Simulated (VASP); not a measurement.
# TiRe (P4/mmm) in VASP: a series of runs

The runs below take TiRe through electric field gradients, with PBEsol.

All numbers are computed with VASP 6.6.1; they aren't measurements. Logs are shortened: lines on timing, memory, paths and dates and some standing lists are left out, and cuts for length are marked.

**1. The cell of the first run**

Symmetry: P4/mmm, No. 123, tetragonal system. Conventional cell: a = 3.056 Å, b = 3.056 Å, c = 3.118 Å, α = 90.00°, β = 90.00°, γ = 90.00°. Ti (site symmetry 4/mmm) has 8 Re at 2.66 Å and 6 Ti at 3.06 to 3.12 Å within 3.5 Å. Re (site symmetry 4/mmm) has 8 Ti at 2.66 Å and 6 Re at 3.06 to 3.12 Å within 3.5 Å.

**2. Electric field gradients, PBEsol (equal xx and yy strain of -2 %)**

Input file INCAR:

```
SYSTEM = TiRe
ALGO = Normal
EDIFF = 1E-8
ENCUT = 520
GGA = PS
ISIF = 2
ISMEAR = -1
LASPH = .TRUE.
LCHARG = .FALSE.
LEFG = .TRUE.
LREAL = .FALSE.
LWAVE = .FALSE.
NBANDS = 16
NELM = 80
PREC = Accurate
SIGMA = 0.05
```

Input file KPOINTS:

```
k-points
0
G
  13 13 13
  0 0 0
```

Input file POSCAR:

```
TiRe
1.0
    3.0556400000      0.0000000000      0.0000000000
    0.0000000000      3.0556400000      0.0000000000
    0.0000000000      0.0000000000      3.1180000000
Ti Re
1 1
Direct
    0.5000000000      0.5000000000      0.5000000000
    0.0000000000      0.0000000000      0.0000000000
```

Potentials or basis: VASP PAW PBE potentials, release 64 (Ti_sv, Re).

Started as:

```console
cat potpaw_PBE.64/Ti_sv/POTCAR potpaw_PBE.64/Re/POTCAR > POTCAR
mpirun -np 1 vasp_std > vasp.out
```

OUTCAR:

```text
SYSTEM = TiRe
   EDIFF = 1E-8
   ENCUT = 520
   GGA = PS
   ISIF = 2
   ISMEAR = -1
   LASPH = .TRUE.
   LREAL = .FALSE.
   NELM = 80
   PREC = Accurate

 ion  position               nearest neighbor table
   1  0.500  0.500  0.500-   2 2.66   2 2.66   2 2.66   2 2.66   2 2.66   2 2.66   2 2.66   2 2.66

   2  0.000  0.000  0.000-   1 2.66   1 2.66   1 2.66   1 2.66   1 2.66   1 2.66   1 2.66   1 2.66

  LATTYP: Found a simple tetragonal cell.
 ALAT       =     3.0556400000
 C/A-ratio  =     1.0204081633

  Lattice vectors:

 A1 = (   3.0556400000,   0.0000000000,   0.0000000000)
 A2 = (   0.0000000000,   3.0556400000,   0.0000000000)
 A3 = (   0.0000000000,   0.0000000000,   3.1180000000)

Analysis of symmetry for initial positions (statically):
=====================================================================
 Subroutine PRICEL returns:
 Original cell was already a primitive cell.

 Routine SETGRP: Setting up the symmetry group for a
 simple tetragonal supercell.

 Subroutine GETGRP returns: Found 16 space group operations
 (whereof 16 operations were pure point group operations)
 out of a pool of 16 trial point group operations.

The static configuration has the point symmetry D_4h.

Analysis of symmetry for dynamics (positions and initial velocities):
=====================================================================
 Subroutine PRICEL returns:
 Original cell was already a primitive cell.

 Routine SETGRP: Setting up the symmetry group for a
 simple tetragonal supercell.

 Subroutine GETGRP returns: Found 16 space group operations
 (whereof 16 operations were pure point group operations)
 out of a pool of 16 trial point group operations.

The dynamic configuration has the point symmetry D_4h.

 Subroutine INISYM returns: Found 16 space group operations
 (whereof 16 operations are pure point group operations),
 and found     1 'primitive' translations

----------------------------------------------------------------------------------------

                                     Primitive cell

  volume of cell :      29.1126

  direct lattice vectors                    reciprocal lattice vectors
     3.055640000  0.000000000  0.000000000     0.327263683  0.000000000  0.000000000
     0.000000000  3.055640000  0.000000000     0.000000000  0.327263683  0.000000000
     0.000000000  0.000000000  3.118000000     0.000000000  0.000000000  0.320718409

  length of vectors
     3.055640000  3.055640000  3.118000000     0.327263683  0.327263683  0.320718409

  position of ions in fractional coordinates (direct lattice)
     0.500000000  0.500000000  0.500000000
     0.000000000  0.000000000  0.000000000

  ion indices of the primitive-cell ions
   primitive index   ion index
                 1           1
                 2           2

----------------------------------------------------------------------------------------

 KPOINTS: k-points

Automatic generation of k-mesh.
 Grid dimensions read from file:
 generate k-points for:   13   13   13

 Generating k-lattice:

  Cartesian coordinates                     Fractional coordinates (reciprocal lattice)
     0.025174129  0.000000000  0.000000000     0.076923077  0.000000000  0.000000000
     0.000000000  0.025174129  0.000000000     0.000000000  0.076923077  0.000000000
     0.000000000  0.000000000  0.024670647     0.000000000  0.000000000  0.076923077

  Length of vectors
     0.025174129  0.025174129  0.024670647

  Shift w.r.t. Gamma in fractional coordinates (k-lattice)
     0.000000000  0.000000000  0.000000000

 Subroutine IBZKPT returns following result:
 ===========================================

 Found    196 irreducible k-points:

 Following reciprocal coordinates:
            Coordinates               Weight
  0.000000  0.000000  0.000000      1.000000
  0.076923  0.000000  0.000000      4.000000
  0.153846  0.000000  0.000000      4.000000
  0.230769  0.000000  0.000000      4.000000
  0.307692  0.000000  0.000000      4.000000
  0.384615  0.000000  0.000000      4.000000
[... 16 lines left out ...]
  0.307692  0.307692  0.000000      4.000000
  0.384615  0.307692  0.000000      8.000000
 [... further k-points ...]
   k-points           NKPTS =    196   k-points in BZ     NKDIM =    196   number of bands    NBANDS=     16
   number of dos      NEDOS =    301   number of ions     NIONS =      2
   total plane-waves  NPLWV =  13824
   dimension x,y,z NGX =    24 NGY =   24 NGZ =   24
   dimension x,y,z NGXF=    48 NGYF=   48 NGZF=   48
   ions per type =               1   1
   NGX,Y,Z   is equivalent  to a cutoff of  13.06, 13.06, 12.80 a.u.
   NGXF,Y,Z  is equivalent  to a cutoff of  26.12, 26.12, 25.59 a.u.
 SYSTEM =  TiRe
   PREC   = accura    normal or accurate (medium, high low for compatibility)
   ISTART =      0    job   : 0-new  1-cont  2-samecut
   ICHARG =      2    charge: 1-file 2-atom 10-const
   ISPIN  =      1    spin polarized calculation?
   LNONCOLLINEAR =      F non collinear calculations
   LSORBIT =      F    spin-orbit coupling
   LASPH  =      T    aspherical Exc in radial PAW
   ENCUT  =  520.0 eV  38.22 Ry    6.18 a.u.   5.68  5.68  5.80*2*pi/ulx,y,z
   NELM   =     80;   NELMIN=  2; NELMDL= -5     # of ELM steps
   EDIFF  = 0.1E-07   stopping-criterion for ELM
   LREAL  =      F    real-space projection
   EDIFFG = 0.1E-06   stopping-criterion for IOM
   NSW    =      0    number of steps for IOM
   IBRION =     -1    ionic relax: 0-MD 1-quasi-New 2-CG
   NFREE  =      0    steps in history (QN), initial steepest desc. (CG)
   ISIF   =      2    stress and relaxation
   ISYM   =      2    0-nonsym 1-usesym 2-fastsym
   POTIM  = 0.5000    time-step for ionic-motion
   TEBEG  =    0.0;   TEEND  =   0.0 temperature during run
   PSTRESS=    0.0 pullay stress
   NELECT =      19.0000    total number of electrons
   NUPDOWN=      -1.0000    fix difference up-down
   EMIN   =  10.00;   EMAX   =-10.00  energy-range for DOS
   EFERMI =   0.00;   METHOD = LEGACY
   ISMEAR =    -1;   SIGMA  =   0.05  broadening in eV -4-tet -1-fermi 0-gaus
   EFERMI_NEDOS =   21; number of points for ismear=-14 and -15
   IALGO  =     38    algorithm
   IMIX   =      4    mixing-type and parameters
     AMIX     =   0.40;   BMIX     =  1.00
     AMIX_MAG =   1.60;   BMIX_MAG =  1.00
  volume/ion in A,a.u.               =      14.56        98.23
  Fermi-wavevector in a.u.,A,eV,Ry     =   1.420036  2.683478 27.436160  2.016501
  Thomas-Fermi vector in A             =   2.540993
   LORBIT       =      0    0 simple, 1 ext, 2 COOP (PROOUT), +10 PAW based schemes
   GGA     = PS    functional components
   LHFCALC =     F    Hartree Fock is set to
   AEXX    =    0.0000 exact exchange contribution
   IVDW    =     0    specifies the selected vdW correction
   LEPSILON=     F    determine dielectric tensor
   LRPA    =     F    only Hartree local field effects (RPA)
 non-spin polarized calculation
  energy-cutoff  :      520.00
  volume of cell :       29.11
 maximum number of plane-waves:       812
 NGX is ok and might be reduce to    24
   NGX = 11   NGY = 11   NGZ = 11

 number of electron      19.0000003 magnetization

 Free energy of the ion-electron system (eV)
  ---------------------------------------------------
  ext. energy  EPLUGINS =         0.00000000
  ---------------------------------------------------
  free energy    TOTEN  =       -22.51823693 eV

  energy without entropy =      -22.50743432  energy(sigma->0) =      -22.51283563

 E-fermi :   8.4739     XC(G=0): -13.2194

 val. band max:        8.4569031625   @ k =   0.3077   0.1538   0.4615
 cond. band min:       8.4761027922   @ k =   0.3077   0.0000   0.2308
 fundamental gap:      0.0191996297
 Fermi energy:         8.4739029949

 k-point     1 :       0.0000    0.0000    0.0000
  band No.  band energies     occupation
      1     -47.2751      2.00000
      2     -23.5593      2.00000
      3     -23.5353      2.00000
      4     -23.5353      2.00000
      5       0.6557      2.00000
      6       4.0307      2.00000
[... 8 lines left out ...]
     15      13.5103      0.00000
     16      18.5196      0.00000
[... 419 lines left out ...]
 k-point    24 :       0.3846    0.3077    0.0000
  band No.  band energies     occupation
      1     -47.2346      2.00000
      2     -23.7406      2.00000
      3     -23.6823      2.00000
      4     -23.5379      2.00000
      5       3.8028      2.00000
      6       4.7113      2.00000
[... 8 lines left out ...]
     15      13.8678      0.00000
     16      14.5222      0.00000

 [... further k-points ...]

------------------------ aborting loop because EDIFF is reached ----------------------------------------

  FORCE on cell =-STRESS in cart. coord.  units (eV):
  Direction    XX          YY          ZZ          XY          YZ          ZX
  --------------------------------------------------------------------------------------
  -------------------------------------------------------------------------------------
  Total        0.5332520      0.5332520     -0.2126296      0.0000000      0.0000000     -0.0000000
  in kB       29.3469229     29.3469229    -11.7018322      0.0000000      0.0000000     -0.0000000
  external PRESSURE =      15.6640046 kB  Pullay stress =       0.0000000 kB

 VOLUME and BASIS-vectors are now :
 -----------------------------------------------------------------------------
  energy-cutoff  :      520.00
  volume of cell :       29.11
      direct lattice vectors                 reciprocal lattice vectors
     3.055640000  0.000000000  0.000000000     0.327263683  0.000000000  0.000000000
     0.000000000  3.055640000  0.000000000     0.000000000  0.327263683  0.000000000
     0.000000000  0.000000000  3.118000000     0.000000000  0.000000000  0.320718409

 POSITION                                       TOTAL-FORCE (eV/Angst)
 -----------------------------------------------------------------------------------
      1.52782      1.52782      1.55900         0.000000      0.000000      0.000000
      0.00000      0.00000      0.00000         0.000000      0.000000      0.000000
 -----------------------------------------------------------------------------------
    total drift:                                0.000000      0.000000     -0.000000

  FREE ENERGIE OF THE ION-ELECTRON SYSTEM (eV)
  ---------------------------------------------------
  free  energy   TOTEN  =       -22.5182369348 eV

  energy  without entropy=      -22.5074343215  energy(sigma->0) =      -22.51283563

 Electric field gradients (V/A^2)
---------------------------------------------------------------------
 ion       V_xx      V_yy      V_zz      V_xy      V_xz      V_yz
---------------------------------------------------------------------
   1      -0.406    -0.406     0.812     0.000    -0.000     0.000
   2     -10.936   -10.936    21.873     0.000     0.000     0.000
---------------------------------------------------------------------

 Electric field gradients after diagonalization (V/A^2)
 (convention: |V_zz| > |V_xx| > |V_yy|)
----------------------------------------------------------------------
 ion       V_xx      V_yy      V_zz     asymmetry (V_yy - V_xx)/ V_zz
----------------------------------------------------------------------
   1      -0.406    -0.406     0.812       0.000
   2     -10.936   -10.936    21.873       0.000
----------------------------------------------------------------------

           NMR quadrupolar parameters

 Cq : quadrupolar parameter    Cq=e*Q*V_zz/h
 eta: asymmetry parameters     (V_yy - V_xx)/ V_zz
 Q  : nuclear electric quadrupole moment in mb (millibarn)
----------------------------------------------------------------------
 ion       Cq(MHz)       eta       Q (mb)
----------------------------------------------------------------------
   1       0.002       0.000       1.000
   2       0.053       0.000       1.000
----------------------------------------------------------------------
```

Wall time 2.2 min (1 thread of AMD EPYC 7R13, shared host); peak memory 0.22 GiB.

What came out:

```yaml
Free_energy: -22.5182 eV
Pressure: 1.6 GPa
Band_gap_on_the_k_mesh: zero (an odd number of electrons rules out a gap without spin polarisation)
Largest_electric_field_gradient_by_atom: Ti +0.8; Re +21.9 V/Å²
```

Electric field gradients, principal values (V/Å²):
| atom | least | middle | greatest (by size) |
| --- | --- | --- | --- |
| 1 Ti | -0.406 | -0.406 | 0.812 |
| 2 Re | -10.936 | -10.936 | 21.873 |

Caveat: the cell differs from its parent crystal (equal xx and yy strain of -2 %); without QUAD_EFG the Cq values of the log hold for a quadrupole moment of 1 mb, not for the nuclei; the PAW data sets were made with another functional, which shifts forces and pressure a little; spin-orbit coupling is left out, which moves the levels of the heavy elements.

(Part 1 of 2 ends here.)
